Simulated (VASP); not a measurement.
# SrIr2 (Fd-3m) in VASP: single point with BLYP+D3(BJ)

Aim: the single point of SrIr2 with BLYP+D3(BJ).

All numbers are computed with VASP 6.6.1; they aren't measurements. Logs are shortened: lines on timing, memory, paths and dates and some standing lists are left out, and cuts for length are marked.

## Step 1: The cell of the first run

Symmetry: Fd-3m, No. 227, cubic system. Conventional cell: a = 7.682 Å, b = 7.682 Å, c = 7.682 Å, α = 90.00°, β = 90.00°, γ = 90.00°. Within 4.2 Å of Sr (site symmetry -43m) lie 12 Ir at 3.18 Å and 4 Sr at 3.33 Å. Within 3.6 Å of Ir (site symmetry -3m) lie 6 Ir at 2.72 Å and 6 Sr at 3.18 Å.

## Step 2: Single point, BLYP+D3(BJ)

INCAR reads:

```
SYSTEM = SrIr2
AGGAC = 1.0 ; AGGAX = 1.0
ALDAC = 0.0 ; ALDAX = 1.0
ALGO = Normal ; EDIFF = 1E-6
ENCUT = 560 ; GGA = B5
GGA_COMPAT = .False. ; ISIF = 2
ISMEAR = 1 ; IVDW = 12
LASPH = .True. ; LCHARG = .False.
LREAL = .False. ; LWAVE = .False.
NBANDS = 53 ; NELM = 120
PREC = Accurate ; SIGMA = 0.15
VDW_A1 = 0.4298 ; VDW_A2 = 4.2359
VDW_S6 = 1.0 ; VDW_S8 = 2.6996
```

KPOINTS reads:

```
k-points
0
Gamma
  6 6 6
  0 0 0
```

POSCAR reads:

```
SrIr2
1.0
    0.0000000000      3.8410032927      3.8410032927
    3.8410032927      0.0000000000      3.8410032927
    3.8410032927      3.8410032927      0.0000000000
Sr Ir
2 4
Direct
    0.0000000000      0.0000000000      0.0000000000
    0.2500000000      0.2500000000      0.2500000000
    0.6250000000      0.6250000000      0.6250000000
    0.1250000000      0.6250000000      0.6250000000
    0.6250000000      0.6250000000      0.1250000000
    0.6250000000      0.1250000000      0.6250000000
```

Potentials or basis: VASP PAW PBE potentials, release 64 (Sr_sv, Ir_sv_GW).

Run with:

```bash
cat potpaw_PBE.64/Sr_sv/POTCAR potpaw_PBE.64/Ir_sv_GW/POTCAR > POTCAR
mpirun -np 1 vasp_std > vasp.out
```

OUTCAR:

```text
SYSTEM = SrIr2
   EDIFF = 1E-6
   ENCUT = 560
   GGA = B5
   ISIF = 2
   ISMEAR = 1
   IVDW = 12
   LASPH = .True.
   LREAL = .False.
   NELM = 120
   PREC = Accurate
 IVDW          = 12

 ion  position               nearest neighbor table
   1  0.000  0.000  0.000-   5 3.18   3 3.18   3 3.18   4 3.18   3 3.18   6 3.18   6 3.18   4 3.18
                             6 3.18   5 3.18   4 3.18   5 3.18   2 3.33   2 3.33   2 3.33   2 3.33
   2  0.250  0.250  0.250-   5 3.18   4 3.18   6 3.18   3 3.18   3 3.18   3 3.18   4 3.18   4 3.18
                             5 3.18   6 3.18   5 3.18   6 3.18   1 3.33   1 3.33   1 3.33   1 3.33
   3  0.625  0.625  0.625-   4 2.72   5 2.72   6 2.72   5 2.72   6 2.72   4 2.72   1 3.18   2 3.18
                             1 3.18   2 3.18   1 3.18   2 3.18
   4  0.125  0.625  0.625-   3 2.72   5 2.72   6 2.72   3 2.72   5 2.72   6 2.72   1 3.18   2 3.18
                             2 3.18   1 3.18   2 3.18   1 3.18
   5  0.625  0.625  0.125-   3 2.72   3 2.72   4 2.72   6 2.72   6 2.72   4 2.72   1 3.18   2 3.18
                             1 3.18   2 3.18   1 3.18   2 3.18
   6  0.625  0.125  0.625-   3 2.72   5 2.72   3 2.72   4 2.72   5 2.72   4 2.72   1 3.18   2 3.18
                             1 3.18   2 3.18   1 3.18   2 3.18

  LATTYP: Found a face centered cubic cell.
 ALAT       =     7.6820065854

  Lattice vectors:

 A1 = (   0.0000000000,   3.8410032927,   3.8410032927)
 A2 = (   3.8410032927,   0.0000000000,   3.8410032927)
 A3 = (   3.8410032927,   3.8410032927,   0.0000000000)

Analysis of symmetry for initial positions (statically):
=====================================================================
 Subroutine PRICEL returns:
 Original cell was already a primitive cell.

 Routine SETGRP: Setting up the symmetry group for a
 face centered cubic supercell.

 Subroutine GETGRP returns: Found 48 space group operations
 (whereof 24 operations were pure point group operations)
 out of a pool of 48 trial point group operations.

The static configuration has the point symmetry T_d .
 The point group associated with its full space group is O_h .

Analysis of symmetry for dynamics (positions and initial velocities):
=====================================================================
 Subroutine PRICEL returns:
 Original cell was already a primitive cell.

 Routine SETGRP: Setting up the symmetry group for a
 face centered cubic supercell.

 Subroutine GETGRP returns: Found 48 space group operations
 (whereof 24 operations were pure point group operations)
 out of a pool of 48 trial point group operations.

The dynamic configuration has the point symmetry T_d .
 The point group associated with its full space group is O_h .

[... 104 lines left out ...]
   ISYM   =      2    0-nonsym 1-usesym 2-fastsym
   POTIM  = 0.5000    time-step for ionic-motion
   TEBEG  =    0.0;   TEEND  =   0.0 temperature during run
   PSTRESS=    0.0 pullay stress
   NELECT =      88.0000    total number of electrons
   NUPDOWN=      -1.0000    fix difference up-down
   EMIN   =  10.00;   EMAX   =-10.00  energy-range for DOS
   EFERMI =   0.00;   METHOD = LEGACY
   ISMEAR =     1;   SIGMA  =   0.15  broadening in eV -4-tet -1-fermi 0-gaus
   EFERMI_NEDOS =   21; number of points for ismear=-14 and -15
   IALGO  =     38    algorithm
   IMIX   =      4    mixing-type and parameters
     AMIX     =   0.40;   BMIX     =  1.00
     AMIX_MAG =   1.60;   BMIX_MAG =  1.00
  volume/ion in A,a.u.               =      18.89       127.47
  Fermi-wavevector in a.u.,A,eV,Ry     =   1.504692  2.843456 30.804938  2.264099
  Thomas-Fermi vector in A             =   2.615639
   LORBIT       =      0    0 simple, 1 ext, 2 COOP (PROOUT), +10 PAW based schemes
   GGA     = B5    functional components
   LHFCALC =     F    Hartree Fock is set to
   AEXX    =    0.0000 exact exchange contribution
   IVDW    =    12    specifies the selected vdW correction
   LEPSILON=     F    determine dielectric tensor
   LRPA    =     F    only Hartree local field effects (RPA)
 non-spin polarized calculation
 Methfessel and Paxton  Order N= 1 SIGMA  =   0.15
  energy-cutoff  :      560.00
  volume of cell :      113.33
 maximum number of plane-waves:      3479
 NGX is ok and might be reduce to    42
   NGX = 21   NGY = 21   NGZ = 21

 number of electron      88.0000000 magnetization

 Free energy of the ion-electron system (eV)
  ---------------------------------------------------
  ext. energy  EPLUGINS =         0.00000000
  ---------------------------------------------------
  free energy    TOTEN  =       -36.65057934 eV

  energy without entropy =      -36.64401062  energy(sigma->0) =      -36.64838977

 E-fermi :   7.9474     XC(G=0): -11.5458

 val. band max:        7.9363965975   @ k =   0.3333   0.1667   0.0000
 cond. band min:       7.9583373488   @ k =   0.5000   0.0000   0.0000
 fundamental gap:      0.0219407513
 Fermi energy:         7.9473899462

 k-point     1 :       0.0000    0.0000    0.0000
  band No.  band energies     occupation
      1     -83.1439      2.00000
      2     -83.0995      2.00000
      3     -83.0995      2.00000
      4     -83.0995      2.00000
      5     -40.9241      2.00000
      6     -40.4507      2.00000
[... 885 lines left out ...]
     52      12.3462      0.00000
     53      13.4441      0.00000

------------------------ aborting loop because EDIFF is reached ----------------------------------------

 Edisp (eV)   -7.95694

 E8    (eV) :    -6.1799

  FORCE on cell =-STRESS in cart. coord.  units (eV):
  Direction    XX          YY          ZZ          XY          YZ          ZX
  --------------------------------------------------------------------------------------
  -------------------------------------------------------------------------------------
  Total       0.03344     0.03344     0.03344     0.00000     0.00000     0.00000
  in kB       0.47268     0.47268     0.47268     0.00000     0.00000     0.00000
  external pressure =        0.47 kB  Pullay stress =        0.00 kB

 VOLUME and BASIS-vectors are now :
 -----------------------------------------------------------------------------
  energy-cutoff  :      560.00
  volume of cell :      113.33
      direct lattice vectors                 reciprocal lattice vectors
     0.000000000  3.841003293  3.841003293    -0.130174322  0.130174322  0.130174322
     3.841003293  0.000000000  3.841003293     0.130174322 -0.130174322  0.130174322
     3.841003293  3.841003293  0.000000000     0.130174322  0.130174322 -0.130174322

 POSITION                                       TOTAL-FORCE (eV/Angst)
 -----------------------------------------------------------------------------------
      0.00000      0.00000      0.00000         0.000000      0.000000      0.000000
      1.92050      1.92050      1.92050        -0.000000     -0.000000     -0.000000
      4.80125      4.80125      4.80125         0.000000      0.000000      0.000000
      4.80125      2.88075      2.88075         0.000000      0.000000     -0.000000
      2.88075      2.88075      4.80125         0.000000      0.000000      0.000000
      2.88075      4.80125      2.88075         0.000000      0.000000     -0.000000
 -----------------------------------------------------------------------------------
    total drift:                                0.000000      0.000000      0.000000

  FREE ENERGIE OF THE ION-ELECTRON SYSTEM (eV)
  ---------------------------------------------------
  free  energy   TOTEN  =       -44.6075183075 eV

  energy  without entropy=      -44.6009495905  energy(sigma->0) =      -44.60532874
```

Run time: 1.9 min. Hardware: 1 thread of Intel Xeon 6975P-C (Granite Rapids), shared host; peak memory 0.3 GiB.

What came out:

```yaml
Free_energy: -44.6075 eV
Pressure: 0.0 GPa
Band_gap_on_the_k_mesh: zero (bands 44 and 45 overlap by 1.11 eV)
Dispersion_energy_per_atom: -1.326 eV
```

Caveat: the dispersion term is far too large for a dense solid, which distorts pressure and volume; the PAW data sets were made with another functional, which shifts forces and pressure a little; spin-orbit coupling is left out, which moves the levels of the heavy elements.

The gap in the log of VASP goes by the Fermi energy; the results here count the filled bands.